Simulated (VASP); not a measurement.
# Si (I4_1/amd) in VASP: a series of runs, part 2 of 2

VASP 6.6.1. Earlier steps stand in the parts before.

## 4. Single point, PBEsol

This run uses another cell than the first one, of 15.10 Å³/atom, 1.063 times its volume.

Contents of INCAR:

```
SYSTEM = Si
PREC = Accurate
ENCUT = 520
EDIFF = 1E-6
ISMEAR = -1
SIGMA = 0.1
LREAL = .False.
LASPH = .True.
NELM = 80
ALGO = Normal
ISIF = 2
LWAVE = .False.
LCHARG = .False.
GGA = PS
NBANDS = 11
```

Contents of KPOINTS:

```
Automatic mesh
0
Gamma
  12 12 12
  0 0 0
```

Contents of POSCAR:

```
Si
1.0
   -2.3792506712      2.3792506712      1.3336815865
    2.3792506712     -2.3792506712      1.3336815865
    2.3792506712      2.3792506712     -1.3336815865
Si
2
Direct
    0.2500000000      0.7500000000      0.5000000000
    0.5000000000      0.5000000000      0.0000000000
```

Potentials or basis: VASP PAW PBE potentials, release 64 (Si).

On the command line:

```console
$ cat potpaw_PBE.64/Si/POTCAR > POTCAR
$ mpirun -np 1 vasp_std > vasp.out
```

OUTCAR:

```text
SYSTEM = Si
   PREC = Accurate
   ENCUT = 520
   EDIFF = 1E-6
   ISMEAR = -1
   LREAL = .False.
   LASPH = .True.
   NELM = 80
   ISIF = 2
   GGA = PS

 ion  position               nearest neighbor table
   1  0.250  0.750  0.500-   2 2.47   2 2.47   2 2.47   2 2.47   2 3.11   2 3.11   2 3.11   2 3.11

   2  0.500  0.500  0.000-   1 2.47   1 2.47   1 2.47   1 2.47   1 3.11   1 3.11   1 3.11   1 3.11

  LATTYP: Found a body centered tetragonal cell.
 ALAT       =     4.7585013424
 C/A-ratio  =     0.5605468993

  Lattice vectors:

 A1 = (  -2.3792506712,   2.3792506712,   1.3336815865)
 A2 = (   2.3792506712,  -2.3792506712,   1.3336815865)
 A3 = (   2.3792506712,   2.3792506712,  -1.3336815865)

Analysis of symmetry for initial positions (statically):
=====================================================================
 Subroutine PRICEL returns:
 Original cell was already a primitive cell.

 Routine SETGRP: Setting up the symmetry group for a
 body centered tetragonal supercell.

 Subroutine GETGRP returns: Found 16 space group operations
 (whereof  8 operations were pure point group operations)
 out of a pool of 16 trial point group operations.

The static configuration has the point symmetry D_2d.
 The point group associated with its full space group is D_4h.

Analysis of symmetry for dynamics (positions and initial velocities):
=====================================================================
 Subroutine PRICEL returns:
 Original cell was already a primitive cell.

 Routine SETGRP: Setting up the symmetry group for a
 body centered tetragonal supercell.

 Subroutine GETGRP returns: Found 16 space group operations
 (whereof  8 operations were pure point group operations)
 out of a pool of 16 trial point group operations.

The dynamic configuration has the point symmetry D_2d.
 The point group associated with its full space group is D_4h.

 Subroutine INISYM returns: Found 16 space group operations
 (whereof  8 operations are pure point group operations),
 and found     1 'primitive' translations

----------------------------------------------------------------------------------------

                                     Primitive cell

  volume of cell :      30.1990

  direct lattice vectors                    reciprocal lattice vectors
    -2.379250671  2.379250671  1.333681587     0.000000000  0.210150198  0.374902079
     2.379250671 -2.379250671  1.333681587     0.210150198  0.000000000  0.374902079
     2.379250671  2.379250671 -1.333681587     0.210150198  0.210150198  0.000000000

  length of vectors
     3.619443892  3.619443892  3.619443892     0.429784452  0.429784452  0.297197260

  position of ions in fractional coordinates (direct lattice)
     0.250000000  0.750000000  0.500000000
     0.500000000  0.500000000  0.000000000

  ion indices of the primitive-cell ions
   primitive index   ion index
                 1           1
                 2           2

----------------------------------------------------------------------------------------

 KPOINTS: Automatic mesh

Automatic generation of k-mesh.
 Grid dimensions read from file:
 generate k-points for:   12   12   12

 Generating k-lattice:

  Cartesian coordinates                     Fractional coordinates (reciprocal lattice)
     0.000000000  0.017512517  0.031241840     0.083333333  0.000000000 -0.000000000
     0.017512517  0.000000000  0.031241840     0.000000000  0.083333333 -0.000000000
     0.017512517  0.017512517  0.000000000     0.000000000  0.000000000  0.083333333

  Length of vectors
     0.035815371  0.035815371  0.024766438

  Shift w.r.t. Gamma in fractional coordinates (k-lattice)
     0.000000000  0.000000000  0.000000000

 Subroutine IBZKPT returns following result:
 ===========================================

 Found    163 irreducible k-points:

 Following reciprocal coordinates:
            Coordinates               Weight
  0.000000  0.000000  0.000000      1.000000
  0.083333  0.000000 -0.000000      8.000000
  0.166667  0.000000 -0.000000      8.000000
  0.250000  0.000000 -0.000000      8.000000
  0.333333  0.000000 -0.000000      8.000000
  0.416667  0.000000 -0.000000      8.000000
[... 16 lines left out ...]
  0.500000  0.166667 -0.000000     16.000000
 -0.416667  0.166667  0.000000     16.000000
 [... further k-points ...]
   k-points           NKPTS =    163   k-points in BZ     NKDIM =    163   number of bands    NBANDS=     11
   number of dos      NEDOS =    301   number of ions     NIONS =      2
   total plane-waves  NPLWV =  21952
   dimension x,y,z NGX =    28 NGY =   28 NGZ =   28
   dimension x,y,z NGXF=    56 NGYF=   56 NGZF=   56
   ions per type =               2
   NGX,Y,Z   is equivalent  to a cutoff of  12.86, 12.86, 12.86 a.u.
   NGXF,Y,Z  is equivalent  to a cutoff of  25.72, 25.72, 25.72 a.u.
 SYSTEM =  Si
   PREC   = accura    normal or accurate (medium, high low for compatibility)
   ISTART =      0    job   : 0-new  1-cont  2-samecut
   ICHARG =      2    charge: 1-file 2-atom 10-const
   ISPIN  =      1    spin polarized calculation?
   LNONCOLLINEAR =      F non collinear calculations
   LSORBIT =      F    spin-orbit coupling
   LASPH  =      T    aspherical Exc in radial PAW
   ENCUT  =  520.0 eV  38.22 Ry    6.18 a.u.   6.73  6.73  6.73*2*pi/ulx,y,z
   NELM   =     80;   NELMIN=  2; NELMDL= -5     # of ELM steps
   EDIFF  = 0.1E-05   stopping-criterion for ELM
   LREAL  =      F    real-space projection
   EDIFFG = 0.1E-04   stopping-criterion for IOM
   NSW    =      0    number of steps for IOM
   IBRION =     -1    ionic relax: 0-MD 1-quasi-New 2-CG
   NFREE  =      0    steps in history (QN), initial steepest desc. (CG)
   ISIF   =      2    stress and relaxation
   ISYM   =      2    0-nonsym 1-usesym 2-fastsym
   POTIM  = 0.5000    time-step for ionic-motion
   TEBEG  =    0.0;   TEEND  =   0.0 temperature during run
   PSTRESS=    0.0 pullay stress
   NELECT =       8.0000    total number of electrons
   NUPDOWN=      -1.0000    fix difference up-down
   EMIN   =  10.00;   EMAX   =-10.00  energy-range for DOS
   EFERMI =   0.00;   METHOD = LEGACY
   ISMEAR =    -1;   SIGMA  =   0.10  broadening in eV -4-tet -1-fermi 0-gaus
   EFERMI_NEDOS =   21; number of points for ismear=-14 and -15
   IALGO  =     38    algorithm
   IMIX   =      4    mixing-type and parameters
     AMIX     =   0.40;   BMIX     =  1.00
     AMIX_MAG =   1.60;   BMIX_MAG =  1.00
  volume/ion in A,a.u.               =      15.10       101.90
  Fermi-wavevector in a.u.,A,eV,Ry     =   1.051415  1.986885 15.040867  1.105473
  Thomas-Fermi vector in A             =   2.186457
   LORBIT       =      0    0 simple, 1 ext, 2 COOP (PROOUT), +10 PAW based schemes
   GGA     = PS    functional components
   LHFCALC =     F    Hartree Fock is set to
   AEXX    =    0.0000 exact exchange contribution
   IVDW    =     0    specifies the selected vdW correction
   LEPSILON=     F    determine dielectric tensor
   LRPA    =     F    only Hartree local field effects (RPA)
 non-spin polarized calculation
  energy-cutoff  :      520.00
  volume of cell :       30.20
 maximum number of plane-waves:       826
   NGX = 13   NGY = 13   NGZ = 13

 number of electron       8.0000000 magnetization

 Free energy of the ion-electron system (eV)
  ---------------------------------------------------
  ext. energy  EPLUGINS =         0.00000000
  ---------------------------------------------------
  free energy    TOTEN  =       -11.12809853 eV

  energy without entropy =      -11.10402561  energy(sigma->0) =      -11.11606207

 E-fermi :   9.2702     XC(G=0): -11.0091

 val. band max:        9.2531292447   @ k =  -0.0833   0.0833   0.0833
 cond. band min:       9.3137656412   @ k =  -0.3333   0.5000   0.3333
 fundamental gap:      0.0606363966
 Fermi energy:         9.2702221302

 k-point     1 :       0.0000    0.0000    0.0000
  band No.  band energies     occupation
      1      -4.6018      2.00000
      2       6.8012      2.00000
      3       6.8012      2.00000
      4       7.4546      2.00000
      5      10.7520      0.00000
      6      16.7350      0.00000
      7      18.2526      0.00000
      8      18.2683      0.00000
      9      18.2683      0.00000
     10      19.4598      0.00000
     11      19.8435      0.00000
[... 309 lines left out ...]
 k-point    24 :      -0.4167    0.1667    0.0000
  band No.  band energies     occupation
      1      -2.0782      2.00000
      2       2.9904      2.00000
      3       6.9681      2.00000
      4       8.6897      1.99400
      5      11.0749      0.00000
      6      12.9443      0.00000
      7      13.3796      0.00000
      8      15.8758      0.00000
      9      17.5137      0.00000
     10      18.8053      0.00000
     11      19.9502      0.00000

 [... further k-points ...]
[... 5 lines left out ...]
  --------------------------------------------------------------------------------------
  -------------------------------------------------------------------------------------
  Total        0.2047647      0.2047647     -0.5155903      0.0000000     -0.0000000      0.0000000
  in kB       10.8635824     10.8635824    -27.3541203      0.0000000     -0.0000000      0.0000000
  external PRESSURE =      -1.8756518 kB  Pullay stress =       0.0000000 kB

 VOLUME and BASIS-vectors are now :
 -----------------------------------------------------------------------------
  energy-cutoff  :      520.00
  volume of cell :       30.20
      direct lattice vectors                 reciprocal lattice vectors
    -2.379250671  2.379250671  1.333681587     0.000000000  0.210150198  0.374902079
     2.379250671 -2.379250671  1.333681587     0.210150198  0.000000000  0.374902079
     2.379250671  2.379250671 -1.333681587     0.210150198  0.210150198  0.000000000

 POSITION                                       TOTAL-FORCE (eV/Angst)
 -----------------------------------------------------------------------------------
      2.37925     -0.00000      0.66684         0.000000     -0.000000     -0.000000
      0.00000      0.00000      1.33368        -0.000000      0.000000      0.000000
 -----------------------------------------------------------------------------------
    total drift:                                0.000000      0.000000      0.000000

  FREE ENERGIE OF THE ION-ELECTRON SYSTEM (eV)
  ---------------------------------------------------
  free  energy   TOTEN  =       -11.1280985316 eV

  energy  without entropy=      -11.1040256099  energy(sigma->0) =      -11.11606207
```

OSZICAR:

```text
N       E                     dE             d eps       ncg     rms          rms(c)
DAV:   1     0.405942705483E+01    0.40594E+01   -0.33362E+03  3586   0.605E+02
DAV:   2    -0.107675732312E+02   -0.14827E+02   -0.14333E+02  4509   0.820E+01
DAV:   3    -0.111637886509E+02   -0.39622E+00   -0.39421E+00  4719   0.111E+01
DAV:   4    -0.111653648790E+02   -0.15762E-02   -0.15760E-02  4237   0.868E-01
DAV:   5    -0.111653717935E+02   -0.69145E-05   -0.69143E-05  4552   0.537E-02    0.430E+00
DAV:   6    -0.111420382066E+02    0.23334E-01   -0.49827E-03  4118   0.329E-01    0.247E+00
DAV:   7    -0.111281818053E+02    0.13856E-01   -0.10602E-02  3993   0.501E-01    0.206E-01
DAV:   8    -0.111281108608E+02    0.70944E-04   -0.61062E-04  4274   0.139E-01    0.476E-02
DAV:   9    -0.111280988578E+02    0.12003E-04   -0.22675E-05  4374   0.264E-02    0.233E-02
DAV:  10    -0.111280985316E+02    0.32622E-06   -0.14500E-06  3295   0.726E-03
   1 F= -.11128099E+02 E0= -.11116062E+02  d E =-.240729E-01
```

stdout:

```text
POSCAR found type information on POSCAR Si
 POSCAR found :  1 types and       2 ions
 scaLAPACK will be used
 -----------------------------------------------------------------------------
|                                                                             |
|                                                                             |
|     You enforced a specific xc type in the INCAR file but a different       |
|     I HOPE YOU KNOW WHAT YOU ARE DOING!                                     |
|                                                                             |
 -----------------------------------------------------------------------------

 LDA part: xc-table for (Slater+PW92), standard interpolation
 POSCAR, INCAR and KPOINTS ok, starting setup
 FFT: planning ... GRIDC
 FFT: planning ... GRID_SOFT
 FFT: planning ... GRID
 WAVECAR not read
 entering main loop
```

It took 89 s on 1 thread of AMD EPYC 7R13, shared host; peak memory 0.15 GiB.

What came out:

```
Free energy            : -11.1281 eV
Pressure               : -0.2 GPa
Band gap on the k mesh : zero (band 4 reaches 11.55 eV, above the bottom of band 5 at 4.72 eV)
```

Caveat: the PAW data sets were made with another functional, which shifts forces and pressure a little.

## 5. Overview

| cell | gap on the mesh (eV) | pressure (GPa) |
| --- | --- | --- |
| a = 3.546 Å, angles 97.8, 97.8, 136.8°, 2 atoms | none | 7.9 |
| a = 3.583 Å, angles 97.8, 97.8, 136.8°, 2 atoms | none | 3.5 |
| a = 3.619 Å, angles 97.8, 97.8, 136.8°, 2 atoms | none | -0.2 |

Alike in all rows: task single point; level PBEsol; potentials or basis VASP PAW PBE potentials, release 64 (Si); no spin polarisation; k mesh 12 × 12 × 12; cutoff (eV) 520; smearing fermi-dirac 0.1 eV.

Caveats: the PAW data sets were made with another functional, which shifts forces and pressure a little.

Absolute energies hang on the potentials; compare differences alone.
